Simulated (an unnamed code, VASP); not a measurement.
## Cross-check of Sb2Se3 (Antimonselite) between VASP and the unnamed code

One calculation is typed for both programs; each brings its own data sets. How far apart do they land? The cell is taken from a series of runs on this material, whose earlier steps may have relaxed, scaled, displaced or heated it; both programs get it as it stands.

Method: plane waves, with VASP 6.6.1 beside it; PBE, spin-orbit coupling, in the unnamed code.

### 1. Set-up

The structure is orthorhombic, space group Pnma (No. 62). Conventional cell: a = 11.770 Å, b = 3.962 Å, c = 11.620 Å, α = 90.00°, β = 90.00°, γ = 90.00°. Sb has 6 Se at 2.66 to 3.26 Å nearest. Nearest to Sb lie 5 Se at 2.58 to 2.98 Å. Se has 5 Sb at 2.58 to 3.22 Å nearest. Nearest to Se lie 3 Sb at 2.66 to 3.26 Å. Nearest to Se lie 3 Sb at 2.66 to 2.78 Å. Farther neighbours and most contacts between anions are not listed.

### 2. VASP: single point, PBE, spin-orbit coupling

With cell and atoms fixed, the geometry can't cause a difference; cores, projectors, grids and the points listed under the comparison can.

Lines of VASP's logs that name or quote its potential files are left out.

Input file INCAR:

```
SYSTEM = Sb2Se3
PREC = Accurate
ENCUT = 400
EDIFF = 1E-06
NELM = 200
ISMEAR = -1
SIGMA = 0.02
LREAL = .FALSE.
ALGO = Normal
GGA = PE
LNONCOLLINEAR = .TRUE.
MAGMOM = 0 0 0 0 0 0 0 0 0 0 0 0 0 0 0 0 0 0 0 0 0 0 0 0 0 0 0 0 0 0 0 0 0 0 0 0 0 0 0 0 0 0 0 0 0 0 0 0 0 0 0 0 0 0 0 0 0 0 0 0
NBANDS = 152
GGA_COMPAT = .FALSE.
LASPH = .TRUE.
LSORBIT = .TRUE.
LORBIT = 11
LWAVE = .FALSE.
LCHARG = .FALSE.
ISIF = 2
EFERMI = MIDGAP
KPAR = 4
```

Input file POSCAR:

```
Sb2Se3
1.0
   11.7700000000      0.0000000000      0.0000000000
    0.0000000000      3.9620000000      0.0000000000
    0.0000000000      0.0000000000     11.6200000000
Sb Se
8 12
Direct
    0.0305000000      0.2500000000      0.3280000000
    0.9695000000      0.7500000000      0.6720000000
    0.4695000000      0.7500000000      0.8280000000
    0.5305000000      0.2500000000      0.1720000000
    0.1478000000      0.7500000000      0.0397000000
    0.8522000000      0.2500000000      0.9603000000
    0.3522000000      0.2500000000      0.5397000000
    0.6478000000      0.7500000000      0.4603000000
    0.0534000000      0.2500000000      0.8732000000
    0.9466000000      0.7500000000      0.1268000000
    0.4466000000      0.7500000000      0.3732000000
    0.5534000000      0.2500000000      0.6268000000
    0.1302000000      0.7500000000      0.4434000000
    0.8698000000      0.2500000000      0.5566000000
    0.3698000000      0.2500000000      0.9434000000
    0.6302000000      0.7500000000      0.0566000000
    0.2132000000      0.2500000000      0.1935000000
    0.7868000000      0.7500000000      0.8065000000
    0.2868000000      0.7500000000      0.6935000000
    0.7132000000      0.2500000000      0.3065000000
```

Input file KPOINTS:

```
Automatic mesh
0
Gamma
2 6 2
0 0 0
```

PAW data sets: Sb and Se (PBE family, release 64).

On the command line:

```
> mpirun -np 4 vasp_ncl
```

Numbers of over 12 decimals in the logs are rounded to 6 here.

The log of the run:

```text
[banner, memory and clock lines left out]
running    4 mpi-ranks, on    1 nodes
 distrk:  each k-point on    1 cores,    4 groups
 distr:  one band on    1 cores,    1 groups

 POSCAR found type information on POSCAR SbSe
 POSCAR found :  2 types and      20 ions
|                                                                             |
|               ----> ADVICE to this user running VASP <----                  |
|                                                                             |
|     You have a (more or less) 'large supercell' and for larger cells it     |
|     might be more efficient to use real-space projection operators.         |
|     Therefore, try LREAL= Auto in the INCAR file.                           |
|     Mind: For very accurate calculation, you might also keep the            |
|     reciprocal projection scheme (i.e. LREAL=.FALSE.).                      |
|                                                                             |

 LDA part: xc-table for (Slater+PW92), standard interpolation
 POSCAR, INCAR and KPOINTS ok, starting setup
 FFT: planning ... GRIDC
 FFT: planning ... GRID_SOFT
 FFT: planning ... GRID
 WAVECAR not read
 entering main loop
       N       E                     dE             d eps       ncg     rms          rms(c)
DAV:   1     0.589846956884E+03    0.58985E+03   -0.35662E+04  4864   0.990E+02
DAV:   2    -0.142280457672E+02   -0.60408E+03   -0.57444E+03  5840   0.192E+02
DAV:   3    -0.809543737329E+02   -0.66726E+02   -0.65154E+02  5744   0.687E+01
DAV:   4    -0.827717851102E+02   -0.18174E+01   -0.17888E+01  6024   0.116E+01
DAV:   5    -0.828286565891E+02   -0.56871E-01   -0.56695E-01  6152   0.185E+00    0.130E+01
DAV:   6    -0.806660737300E+02    0.21626E+01   -0.37182E+00  5368   0.517E+00    0.869E+00
DAV:   7    -0.806556644243E+02    0.10409E-01   -0.13725E+00  5728   0.274E+00    0.335E+00
DAV:   8    -0.806485431626E+02    0.71213E-02   -0.58628E-02  5936   0.739E-01    0.150E+00
DAV:   9    -0.806498086719E+02   -0.12655E-02   -0.16926E-02  5752   0.353E-01    0.546E-01
DAV:  10    -0.806512859421E+02   -0.14773E-02   -0.45275E-03  5512   0.201E-01    0.142E-01
DAV:  11    -0.806515746289E+02   -0.28869E-03   -0.39119E-04  5752   0.661E-02    0.795E-02
DAV:  12    -0.806518400493E+02   -0.26542E-03   -0.31918E-04  5280   0.519E-02    0.310E-02
DAV:  13    -0.806518691757E+02   -0.29126E-04   -0.21287E-05  5904   0.136E-02    0.150E-02
DAV:  14    -0.806518800444E+02   -0.10869E-04   -0.10573E-05  5512   0.928E-03    0.714E-03
DAV:  15    -0.806518862858E+02   -0.62414E-05   -0.50449E-06  5480   0.668E-03    0.385E-03
DAV:  16    -0.806518875463E+02   -0.12605E-05   -0.89743E-07  3936   0.274E-03    0.898E-04
DAV:  17    -0.806518877669E+02   -0.22056E-06   -0.32869E-07  3328   0.154E-03
   1 F= -.80651888E+02 E0= -.80651888E+02  d E =-.113980E-10  mag=    -0.0000    -0.0000     0.0000
```

Hardware: 4 MPI ranks of Intel Xeon Platinum 8488C (Sapphire Rapids), shared host.

From OUTCAR (step 2):

```text
ion  position               nearest neighbor table
   1  0.031  0.250  0.328-  17 2.66  13 2.66  13 2.66  10 3.22  10 3.22  14 3.26
   2  0.969  0.750  0.672-  18 2.66  14 2.66  14 2.66   9 3.22   9 3.22  13 3.26
   3  0.469  0.750  0.828-  19 2.66  15 2.66  15 2.66  12 3.22  12 3.22  16 3.26
   4  0.531  0.250  0.172-  20 2.66  16 2.66  16 2.66  11 3.22  11 3.22  15 3.26
   5  0.148  0.750  0.040-  10 2.58  17 2.78  17 2.78   9 2.98   9 2.98
   6  0.852  0.250  0.960-   9 2.58  18 2.78  18 2.78  10 2.98  10 2.98
   7  0.352  0.250  0.540-  12 2.58  19 2.78  19 2.78  11 2.98  11 2.98
   8  0.648  0.750  0.460-  11 2.58  20 2.78  20 2.78  12 2.98  12 2.98
   9  0.053  0.250  0.873-   6 2.58   5 2.98   5 2.98   2 3.22   2 3.22
  10  0.947  0.750  0.127-   5 2.58   6 2.98   6 2.98   1 3.22   1 3.22
  11  0.447  0.750  0.373-   8 2.58   7 2.98   7 2.98   4 3.22   4 3.22
  12  0.553  0.250  0.627-   7 2.58   8 2.98   8 2.98   3 3.22   3 3.22
  13  0.130  0.750  0.443-   1 2.66   1 2.66   2 3.26
  14  0.870  0.250  0.557-   2 2.66   2 2.66   1 3.26
  15  0.370  0.250  0.943-   3 2.66   3 2.66   4 3.26
  16  0.630  0.750  0.057-   4 2.66   4 2.66   3 3.26
  17  0.213  0.250  0.194-   1 2.66   5 2.78   5 2.78
  18  0.787  0.750  0.806-   2 2.66   6 2.78   6 2.78
  19  0.287  0.750  0.694-   3 2.66   7 2.78   7 2.78
  20  0.713  0.250  0.306-   4 2.66   8 2.78   8 2.78

  LATTYP: Found a simple orthorhombic cell.
 ALAT       =     3.9620000000
 B/A-ratio  =     2.9328621908
 C/A-ratio  =     2.9707218576

 Subroutine GETGRP returns: Found  8 space group operations
 (whereof  2 operations were pure point group operations)

The static configuration has the point symmetry S_2 .
 The point group associated with its full space group is D_2h.

 Found     16 irreducible k-points:

   k-points           NKPTS =     16   k-points in BZ     NKDIM =     16   number of bands    NBANDS=    152

   dimension x,y,z NGX =    80 NGY =   28 NGZ =   80
   dimension x,y,z NGXF=   160 NGYF=   56 NGZF=  160

   ENCUT  =  400.0 eV  29.40 Ry    5.42 a.u.  19.19  6.46 18.95*2*pi/ulx,y,z

   NELECT =     112.0000    total number of electrons

 k-points in reciprocal lattice and weights: Automatic mesh
   0.00000000  0.00000000  0.00000000       0.042
   0.50000000  0.00000000  0.00000000       0.042
   0.00000000  0.16666667  0.00000000       0.083
   0.50000000  0.16666667  0.00000000       0.083
   0.00000000  0.33333333  0.00000000       0.083
   0.50000000  0.33333333  0.00000000       0.083
   0.00000000  0.50000000  0.00000000       0.042
   0.50000000  0.50000000  0.00000000       0.042
   0.00000000  0.00000000  0.50000000       0.042
[...]
0.00000000  0.50000000  0.50000000       0.042
   0.50000000  0.50000000  0.50000000       0.042

 average (electrostatic) potential at core
       1 -88.3954       2 -88.3954       3 -88.3954       4 -88.3954       5 -88.3164
       6 -88.3164       7 -88.3164       8 -88.3164       9 -53.2174      10 -53.2174
      11 -53.2174      12 -53.2174      13 -53.2617      14 -53.2617      15 -53.2617
      16 -53.2617      17 -53.3775      18 -53.3775      19 -53.3775      20 -53.3775

 E-fermi :   5.1042

 k-point     1 :       0.0000    0.0000    0.0000
  band No.  band energies     occupation
    ...
    108       4.4743      1.00000
    109       4.5079      1.00000
    110       4.5079      1.00000
    111       4.5668      1.00000
    112       4.5668      1.00000
    113       5.6649      0.00000
    114       5.6649      0.00000
    115       5.7777      0.00000
    116       5.7777      0.00000
    117       5.9596      0.00000
    ...

 k-point     2 :       0.5000    0.0000    0.0000
  band No.  band energies     occupation
    ...
    108       4.4266      1.00000
    109       4.6304      1.00000
    110       4.6304      1.00000
    111       4.6304      1.00000
    112       4.6304      1.00000
    113       5.7248      0.00000
    114       5.7248      0.00000
    115       5.7248      0.00000
    116       5.7248      0.00000
    117       5.9911      0.00000
    ...

 k-point     3 :       0.0000    0.1667    0.0000
  band No.  band energies     occupation
    ...
    108       4.3962      1.00000
    109       4.4285      1.00000
    110       4.4285      1.00000
    111       4.5067      1.00000
    112       4.5067      1.00000
    113       5.8329      0.00000
    114       5.8329      0.00000
    115       6.0399      0.00000
    116       6.0399      0.00000
    117       6.3576      0.00000
    ...

  Total       12.7983868     11.5328196     10.3912487      0.0000000     -0.0000000      0.0000000
  in kB       37.8415357     34.0995792     30.7242478      0.0000000     -0.0000000      0.0000000
  external PRESSURE =      34.2217876 kB  Pullay stress =       0.0000000 kB

  energy-cutoff  :      400.00
  volume of cell :      541.87
      direct lattice vectors                 reciprocal lattice vectors
    11.770000000  0.000000000  0.000000000     0.084961767  0.000000000  0.000000000
     0.000000000  3.962000000  0.000000000     0.000000000  0.252397779  0.000000000
     0.000000000  0.000000000 11.620000000     0.000000000  0.000000000  0.086058520

 POSITION                                       TOTAL-FORCE (eV/Angst)
 -----------------------------------------------------------------------------------
      0.35899      0.99050      3.81136        -0.447077     -0.000000     -0.164922
     11.41101      2.97150      7.80864         0.447077     -0.000000      0.164922
      5.52601      2.97150      9.62136         0.447077     -0.000000     -0.164922
      6.24399      0.99050      1.99864        -0.447077      0.000000      0.164922
      1.73961      2.97150      0.46131         0.220043     -0.000000     -0.364039
     10.03039      0.99050     11.15869        -0.220043      0.000000      0.364039
      4.14539      0.99050      6.27131        -0.220043     -0.000000     -0.364039
      7.62461      2.97150      5.34869         0.220043     -0.000000      0.364039
      0.62852      0.99050     10.14658         0.350199      0.000000     -0.324666
     11.14148      2.97150      1.47342        -0.350199     -0.000000      0.324666
      5.25648      2.97150      4.33658        -0.350199     -0.000000     -0.324666
      6.51352      0.99050      7.28342         0.350199     -0.000000      0.324666
      1.53245      2.97150      5.15231         0.196213      0.000000      0.294738
     10.23755      0.99050      6.46769        -0.196213     -0.000000     -0.294738
      4.35255      0.99050     10.96231        -0.196213     -0.000000      0.294738
      7.41745      2.97150      0.65769         0.196213      0.000000     -0.294738
      2.50936      0.99050      2.24847         0.320371      0.000000      0.131845
      9.26064      2.97150      9.37153        -0.320371     -0.000000     -0.131845
      3.37564      2.97150      8.05847        -0.320371     -0.000000      0.131845
      8.39436      0.99050      3.56153         0.320371     -0.000000     -0.131845
 -----------------------------------------------------------------------------------
    total drift:                                0.000000      0.000000     -0.000000

  FREE ENERGIE OF THE ION-ELECTRON SYSTEM (eV)
  ---------------------------------------------------
  free  energy   TOTEN  =       -80.6518877669 eV

  energy  without entropy=      -80.6518877668  energy(sigma->0) =      -80.65188777

 Spin-Orbit-Coupling matrix elements
 Ion:    1  E_soc:     -0.1079364
 Ion:    2  E_soc:     -0.1079364
 Ion:    3  E_soc:     -0.1079364
 Ion:    4  E_soc:     -0.1079364
 Ion:    5  E_soc:     -0.1049068
 Ion:    6  E_soc:     -0.1049068
 Ion:    7  E_soc:     -0.1049068
 Ion:    8  E_soc:     -0.1049068
 Ion:    9  E_soc:     -0.0413582
 Ion:   10  E_soc:     -0.0413582
 Ion:   11  E_soc:     -0.0413582
 Ion:   12  E_soc:     -0.0413582
 Ion:   13  E_soc:     -0.0440781
 Ion:   14  E_soc:     -0.0440781
 Ion:   15  E_soc:     -0.0440781
 Ion:   16  E_soc:     -0.0440781
 Ion:   17  E_soc:     -0.0426509
 Ion:   18  E_soc:     -0.0426509
 Ion:   19  E_soc:     -0.0426509
 Ion:   20  E_soc:     -0.0426509

 total charge
# of ion       s       p       d       tot
------------------------------------------
    1        1.286   0.958   0.061   2.305
    2        1.286   0.958   0.061   2.305
    3        1.286   0.958   0.061   2.305
    4        1.286   0.958   0.061   2.305
    5        1.289   0.955   0.065   2.309
    6        1.289   0.955   0.065   2.309
    7        1.289   0.955   0.065   2.309
    8        1.289   0.955   0.065   2.309
    9        1.483   2.302   0.031   3.816
   10        1.483   2.302   0.031   3.816
   11        1.483   2.302   0.031   3.816
   12        1.483   2.302   0.031   3.816
   13        1.483   2.303   0.028   3.814
   14        1.483   2.303   0.028   3.814
   15        1.483   2.303   0.028   3.814
   16        1.483   2.303   0.028   3.814
   17        1.487   2.294   0.032   3.813
   18        1.487   2.294   0.032   3.813
   19        1.487   2.294   0.032   3.813
   20        1.487   2.294   0.032   3.813
--------------------------------------------------
tot         28.116  35.246   0.866  64.228

 magnetization (x)
# of ion       s       p       d       tot
------------------------------------------
    1        0.000   0.000   0.000   0.000
    2        0.000   0.000   0.000   0.000
    3        0.000   0.000   0.000   0.000
    4        0.000   0.000   0.000   0.000
    5        0.000   0.000   0.000   0.000
    6        0.000   0.000   0.000   0.000
    7        0.000   0.000   0.000   0.000
    8        0.000   0.000   0.000   0.000
    9        0.000   0.000   0.000   0.000
   10        0.000   0.000   0.000   0.000
   11        0.000   0.000   0.000   0.000
   12        0.000   0.000   0.000   0.000
   13        0.000   0.000   0.000   0.000
   14        0.000   0.000   0.000   0.000
   15        0.000   0.000   0.000   0.000
   16        0.000   0.000   0.000   0.000
   17        0.000   0.000   0.000   0.000
   18        0.000   0.000   0.000   0.000
   19        0.000   0.000   0.000   0.000
   20        0.000   0.000   0.000   0.000
--------------------------------------------------
tot          0.000   0.000   0.000   0.000

 magnetization (y)
# of ion       s       p       d       tot
------------------------------------------
    1       -0.000   0.000  -0.000  -0.000
    2       -0.000   0.000  -0.000  -0.000
    3        0.000  -0.000   0.000   0.000
    4        0.000  -0.000   0.000   0.000
    5        0.000  -0.000  -0.000  -0.000
    6        0.000  -0.000  -0.000  -0.000
    7       -0.000   0.000   0.000   0.000
    8       -0.000   0.000   0.000   0.000
    9       -0.000  -0.000   0.000  -0.000
   10       -0.000  -0.000   0.000  -0.000
   11        0.000   0.000  -0.000   0.000
   12        0.000   0.000  -0.000   0.000
   13       -0.000  -0.000  -0.000  -0.000
   14       -0.000  -0.000  -0.000  -0.000
   15        0.000   0.000   0.000   0.000
   16        0.000   0.000   0.000   0.000
   17       -0.000  -0.000   0.000  -0.000
   18       -0.000  -0.000   0.000  -0.000
   19        0.000   0.000  -0.000   0.000
   20        0.000   0.000  -0.000   0.000
--------------------------------------------------
tot          0.000   0.000   0.000   0.000

 magnetization (z)
# of ion       s       p       d       tot
------------------------------------------
    1        0.000   0.000   0.000   0.000
    2        0.000   0.000   0.000   0.000
    3        0.000   0.000   0.000   0.000
    4        0.000   0.000   0.000   0.000
    5        0.000   0.000   0.000   0.000
    6        0.000   0.000   0.000   0.000
    7        0.000   0.000   0.000   0.000
    8        0.000   0.000   0.000   0.000
    9        0.000   0.000   0.000   0.000
   10        0.000   0.000   0.000   0.000
   11        0.000   0.000   0.000   0.000
   12        0.000   0.000   0.000   0.000
   13        0.000   0.000   0.000   0.000
   14        0.000   0.000   0.000   0.000
   15        0.000   0.000   0.000   0.000
   16        0.000   0.000   0.000   0.000
   17        0.000   0.000   0.000   0.000
   18        0.000   0.000   0.000   0.000
   19        0.000   0.000   0.000   0.000
   20        0.000   0.000   0.000   0.000
--------------------------------------------------
tot          0.000   0.000   0.000   0.000

[... 3 further parts left out ...]
```

The run ends at a pressure of 3.42 GPa, with forces up to 0.48 eV/Å.

[end of part 1 of 2]

[Lines on the potential files, build, host, timing and source positions are cut from VASP's logs without a mark.]

[Logs are printed without paths, hosts, clocks, repeated set-up lines and the standing remarks that a program may print on its own settings, such as how far it seeks lower states.]

[Hosts, paths, dates, database ids (printed as entryN), source tags and the programs' standing remarks are cut or masked in the printed files.]

[VASP runs that did not converge can be left out without a line of their own.]
